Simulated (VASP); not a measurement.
# NaAlO3 (P1) in VASP: a series of runs, part 2 of 2

VASP 6.6.1. The steps go on from the part before.

### 3 Single point, PBEsol

INCAR

```
SYSTEM = NaAlO3
PREC = Accurate
ENCUT = 600
EDIFF = 1E-6
ISMEAR = -1
SIGMA = 0.1
LREAL = .False.
LASPH = .True.
NELM = 120
ALGO = Normal
ISIF = 2
LWAVE = .False.
LCHARG = .False.
GGA = PS
NBANDS = 22
GGA_COMPAT = .False.
```

KPOINTS

```
regular mesh
0
Gamma
  4 4 4
  0 0 0
```

POSCAR

```
NaAlO3
1.0
    3.7543800000      0.0000000000      0.0000000000
    0.0000000000      3.7543800000      0.0000000000
    0.0000000000      0.0000000000      3.7543800000
Na Al O
1 1 3
Direct
    0.9948100000      0.9953300000      0.0144871113
    0.5214300000      0.5066600000      0.5264200000
    0.5179500000      0.5023000000      0.9981300000
    0.4822700000      0.0146800000      0.4903300000
    0.0111600000      0.4999600000      0.4957600000
```

Potentials or basis: VASP PAW PBE potentials, release 64 (Na_pv, Al, O).

Started as:

```bash
> cat potpaw_PBE.64/Na_pv/POTCAR potpaw_PBE.64/Al/POTCAR potpaw_PBE.64/O/POTCAR > POTCAR
> mpirun -np 1 vasp_std > vasp.out
```

OUTCAR:

```text
SYSTEM = NaAlO3
   PREC = Accurate
   ENCUT = 600
   EDIFF = 1E-6
   ISMEAR = -1
   LREAL = .False.
   LASPH = .True.
   NELM = 120
   ISIF = 2
   GGA = PS

 ion  position               nearest neighbor table
   1  0.995  0.995  0.014-
   2  0.521  0.507  0.526-   3 1.77   5 1.84   4 1.86   4 1.92   5 1.92   3 1.98
   3  0.518  0.502  0.998-   2 1.77   2 1.98
   4  0.482  0.015  0.490-   2 1.86   2 1.92
   5  0.011  0.500  0.496-   2 1.84   2 1.92

  LATTYP: Found a simple cubic cell.
 ALAT       =     3.7543800000

  Lattice vectors:

 A1 = (   3.7543800000,   0.0000000000,   0.0000000000)
 A2 = (   0.0000000000,   3.7543800000,   0.0000000000)
 A3 = (   0.0000000000,   0.0000000000,   3.7543800000)

Analysis of symmetry for initial positions (statically):
=====================================================================
 Subroutine PRICEL returns:
 Original cell was already a primitive cell.
[... 172 lines left out ...]
  free energy    TOTEN  =       -29.54463919 eV

  energy without entropy =      -29.34396395  energy(sigma->0) =      -29.44430157

 E-fermi :   2.0208     XC(G=0): -10.5777

 val. band max:        2.0131417254   @ k =  -0.2500   0.2500   0.5000
 cond. band min:       2.0208151984   @ k =   0.5000  -0.2500   0.2500
 fundamental gap:      0.0076734730
 Fermi energy:         2.0207814649

 k-point     1 :       0.0000    0.0000    0.0000
  band No.  band energies     occupation
      1     -18.6468      2.00000
      2     -18.6439      2.00000
      3     -18.6427      2.00000
      4     -15.9912      2.00000
      5     -13.6701      2.00000
      6     -13.6276      2.00000
[... 589 lines left out ...]
     21      16.2149      0.00000
     22      16.9045      0.00000

 [... further k-points ...]

------------------------ aborting loop because EDIFF is reached ----------------------------------------

  FORCE on cell =-STRESS in cart. coord.  units (eV):
  Direction    XX          YY          ZZ          XY          YZ          ZX
  --------------------------------------------------------------------------------------
  -------------------------------------------------------------------------------------
  Total       -1.4893061     -1.6317858     -0.4640195      0.1526794      0.0629990     -0.0943910
  in kB      -45.0899623    -49.4036529    -14.0485693      4.6224946      1.9073468     -2.8577654
  external PRESSURE =     -36.1807282 kB  Pullay stress =       0.0000000 kB

 VOLUME and BASIS-vectors are now :
 -----------------------------------------------------------------------------
  energy-cutoff  :      600.00
  volume of cell :       52.92
      direct lattice vectors                 reciprocal lattice vectors
     3.754380000  0.000000000  0.000000000     0.266355563  0.000000000  0.000000000
     0.000000000  3.754380000  0.000000000     0.000000000  0.266355563  0.000000000
     0.000000000  0.000000000  3.754380000     0.000000000  0.000000000  0.266355563

 POSITION                                       TOTAL-FORCE (eV/Angst)
 -----------------------------------------------------------------------------------
      3.73489      3.73685      0.05439         0.146734      0.079225      0.025916
      1.95765      1.90219      1.97638        -0.842095      0.228377     -1.890741
      1.94458      1.88583      3.74736        -0.011095      0.167707      1.363985
      1.81062      0.05511      1.84089         0.502982     -0.675693      0.289888
      0.04190      1.87704      1.86127         0.203474      0.200385      0.210952
 -----------------------------------------------------------------------------------
    total drift:                               -0.000540     -0.000762     -0.000165

  FREE ENERGIE OF THE ION-ELECTRON SYSTEM (eV)
  ---------------------------------------------------
  free  energy   TOTEN  =       -29.5446391882 eV

  energy  without entropy=      -29.3439639497  energy(sigma->0) =      -29.44430157
```

OSZICAR:

```text
N       E                     dE             d eps       ncg     rms          rms(c)
DAV:   1     0.245620232154E+03    0.24562E+03   -0.15275E+04  1584   0.157E+03
DAV:   2    -0.133695301419E+02   -0.25899E+03   -0.24532E+03  1988   0.401E+02
DAV:   3    -0.308636224104E+02   -0.17494E+02   -0.17241E+02  1872   0.101E+02
DAV:   4    -0.311808482001E+02   -0.31723E+00   -0.31673E+00  2000   0.144E+01
DAV:   5    -0.311871870976E+02   -0.63389E-02   -0.63384E-02  1848   0.204E+00    0.769E+00
DAV:   6    -0.297017199509E+02    0.14855E+01   -0.45077E+00  2018   0.225E+01    0.423E+00
DAV:   7    -0.299785144338E+02   -0.27679E+00   -0.55292E+00  2206   0.869E+00    0.591E+00
DAV:   8    -0.295705175308E+02    0.40800E+00   -0.10595E+00  2210   0.552E+00    0.197E+00
DAV:   9    -0.295793639539E+02   -0.88464E-02   -0.45165E-01  1908   0.275E+00    0.205E+00
DAV:  10    -0.295682580795E+02    0.11106E-01   -0.19792E-01  2078   0.226E+00    0.179E+00
DAV:  11    -0.295446279734E+02    0.23630E-01   -0.18101E-01  2070   0.160E+00    0.346E-01
DAV:  12    -0.295447656778E+02   -0.13770E-03   -0.58601E-03  1812   0.481E-01    0.167E-01
DAV:  13    -0.295446395355E+02    0.12614E-03   -0.79851E-04  2006   0.148E-01    0.425E-02
DAV:  14    -0.295446433710E+02   -0.38355E-05   -0.88801E-05  1880   0.615E-02    0.246E-02
DAV:  15    -0.295446389376E+02    0.44334E-05   -0.23200E-05  1916   0.244E-02    0.332E-03
DAV:  16    -0.295446391882E+02   -0.25057E-06   -0.22321E-06  1516   0.105E-02
   1 F= -.29544639E+02 E0= -.29444302E+02  d E =-.200675E+00
```

Run time: 47 s. Hardware: 1 thread of Intel Xeon 8481C, shared host; peak memory 0.19 GiB.

What came out:

```yaml
Free_energy: -29.5446 eV
Pressure: -3.6 GPa
Largest_force: 2.082 eV/Å
Band_gap_on_the_k_mesh: zero (bands 14 and 15 overlap by 0.94 eV)
```

Forces in eV/Å, atoms in the order of the input:
```
Na   0.147  0.079  0.026
Al  -0.842  0.228 -1.891
O   -0.011  0.168  1.364
O    0.503 -0.676  0.290
O    0.203  0.200  0.211
```

Caveat: the k points lie up to 0.42 Å⁻¹ apart, too coarse for converged energies and pressures of a metal; the PAW data sets were made with another functional, which shifts forces and pressure a little.

### 4 Single point, PBEsol

INCAR

```
PREC = Accurate
ENCUT = 600
EDIFF = 1E-6
ISMEAR = -1
SIGMA = 0.1
LREAL = False
LASPH = True
NELM = 120
ALGO = Normal
ISIF = 2
LWAVE = False
LCHARG = False
GGA = PS
NBANDS = 22
GGA_COMPAT = False
```

KPOINTS

```
Automatic mesh
0
Gamma
  4 4 4
```

POSCAR, as its differences from that of step 3:

```diff
@@ -8,3 +8,3 @@
 Direct
-    0.9948100000      0.9953300000      0.0144871113
+    0.9948100000      0.9953300000      0.0078282222
     0.5214300000      0.5066600000      0.5264200000
```

Potentials or basis: VASP PAW PBE potentials, release 64 (Na_pv, Al, O).

Started as:

```bash
> cat potpaw_PBE.64/Na_pv/POTCAR potpaw_PBE.64/Al/POTCAR potpaw_PBE.64/O/POTCAR > POTCAR
> mpirun -np 1 vasp_std > vasp.out
```

OUTCAR:

```text
PREC = Accurate
   ENCUT = 600
   EDIFF = 1E-6
   ISMEAR = -1
   LREAL = False
   LASPH = True
   NELM = 120
   ISIF = 2
   GGA = PS

 ion  position               nearest neighbor table
   1  0.995  0.995  0.008-
   2  0.521  0.507  0.526-   3 1.77   5 1.84   4 1.86   4 1.92   5 1.92   3 1.98
   3  0.518  0.502  0.998-   2 1.77   2 1.98
   4  0.482  0.015  0.490-   2 1.86   2 1.92
   5  0.011  0.500  0.496-   2 1.84   2 1.92

  LATTYP: Found a simple cubic cell.
[... 801 lines left out ...]
  --------------------------------------------------------------------------------------
  -------------------------------------------------------------------------------------
  Total       -1.4931919     -1.6335549     -0.4822892      0.1528609      0.0675309     -0.0921231
  in kB      -45.2076067    -49.4572117    -14.6016996      4.6279874      2.0445538     -2.7891013
  external PRESSURE =     -36.4221727 kB  Pullay stress =       0.0000000 kB

 VOLUME and BASIS-vectors are now :
 -----------------------------------------------------------------------------
  energy-cutoff  :      600.00
  volume of cell :       52.92
      direct lattice vectors                 reciprocal lattice vectors
     3.754380000  0.000000000  0.000000000     0.266355563  0.000000000  0.000000000
     0.000000000  3.754380000  0.000000000     0.000000000  0.266355563  0.000000000
     0.000000000  0.000000000  3.754380000     0.000000000  0.000000000  0.266355563

 POSITION                                       TOTAL-FORCE (eV/Angst)
 -----------------------------------------------------------------------------------
      3.73489      3.73685      0.02939         0.148481      0.079513      0.071012
      1.95765      1.90219      1.97638        -0.842847      0.228268     -1.923305
      1.94458      1.88583      3.74736        -0.011199      0.167718      1.356633
      1.81062      0.05511      1.84089         0.501945     -0.676037      0.287206
      0.04190      1.87704      1.86127         0.203621      0.200537      0.208454
 -----------------------------------------------------------------------------------
    total drift:                               -0.000397     -0.000711      0.000189

  FREE ENERGIE OF THE ION-ELECTRON SYSTEM (eV)
  ---------------------------------------------------
  free  energy   TOTEN  =       -29.5434326313 eV

  energy  without entropy=      -29.3428094397  energy(sigma->0) =      -29.44312104
```

OSZICAR:

```text
N       E                     dE             d eps       ncg     rms          rms(c)
DAV:   1     0.245898435120E+03    0.24590E+03   -0.15419E+04  1584   0.155E+03
DAV:   2    -0.128061734581E+02   -0.25870E+03   -0.24556E+03  1924   0.405E+02
DAV:   3    -0.308452304450E+02   -0.18039E+02   -0.17716E+02  1868   0.103E+02
DAV:   4    -0.311786988953E+02   -0.33347E+00   -0.33271E+00  2010   0.147E+01
DAV:   5    -0.311853200703E+02   -0.66212E-02   -0.66204E-02  1812   0.206E+00    0.769E+00
DAV:   6    -0.297051081011E+02    0.14802E+01   -0.45466E+00  2012   0.224E+01    0.430E+00
DAV:   7    -0.299845774369E+02   -0.27947E+00   -0.57223E+00  2226   0.878E+00    0.594E+00
DAV:   8    -0.295701935172E+02    0.41438E+00   -0.10631E+00  2228   0.555E+00    0.200E+00
DAV:   9    -0.295776016156E+02   -0.74081E-02   -0.45105E-01  1908   0.275E+00    0.203E+00
DAV:  10    -0.295685579658E+02    0.90436E-02   -0.20828E-01  2070   0.229E+00    0.185E+00
DAV:  11    -0.295434019567E+02    0.25156E-01   -0.19028E-01  2062   0.163E+00    0.348E-01
DAV:  12    -0.295435695779E+02   -0.16762E-03   -0.59392E-03  1800   0.487E-01    0.171E-01
DAV:  13    -0.295434324759E+02    0.13710E-03   -0.87080E-04  1956   0.152E-01    0.427E-02
DAV:  14    -0.295434374698E+02   -0.49938E-05   -0.98514E-05  1892   0.629E-02    0.264E-02
DAV:  15    -0.295434323196E+02    0.51502E-05   -0.25161E-05  1926   0.249E-02    0.364E-03
DAV:  16    -0.295434326313E+02   -0.31168E-06   -0.28210E-06  1612   0.114E-02
   1 F= -.29543433E+02 E0= -.29443121E+02  d E =-.200623E+00
```

Run time: 62 s. Hardware: 1 thread of Intel Xeon 8481C, shared host; peak memory 0.19 GiB.

Results:

```yaml
Free_energy: -29.5434 eV
Pressure: -3.6 GPa
Largest_force: 2.112 eV/Å
Band_gap_on_the_k_mesh: zero (bands 14 and 15 overlap by 0.94 eV)
```

Forces in eV/Å, atoms in the order of the input:
```
Na   0.148  0.080  0.071
Al  -0.843  0.228 -1.923
O   -0.011  0.168  1.357
O    0.502 -0.676  0.287
O    0.204  0.201  0.208
```

Caveat: the k points lie up to 0.42 Å⁻¹ apart, too coarse for converged energies and pressures of a metal; the PAW data sets were made with another functional, which shifts forces and pressure a little.

### 5 Summary

```tsv
cell	gap on the mesh (eV)	pressure (GPa)	largest force (eV/Å)
as given, atomic positions A	none	-3.6	2.13
as given, atomic positions B	none	-3.6	2.08
as given, atomic positions C	none	-3.6	2.11
```

Alike in all rows: task single point; level PBEsol; potentials or basis VASP PAW PBE potentials, release 64 (Na_pv, Al, O); no spin polarisation; k mesh 4 × 4 × 4; cutoff (eV) 600; smearing fermi-dirac 0.1 eV.

Caveats: all runs use coarse meshes; the PAW data sets were made with another functional, which shifts forces and pressure a little.

Absolute energies hang on the potentials; compare differences alone.
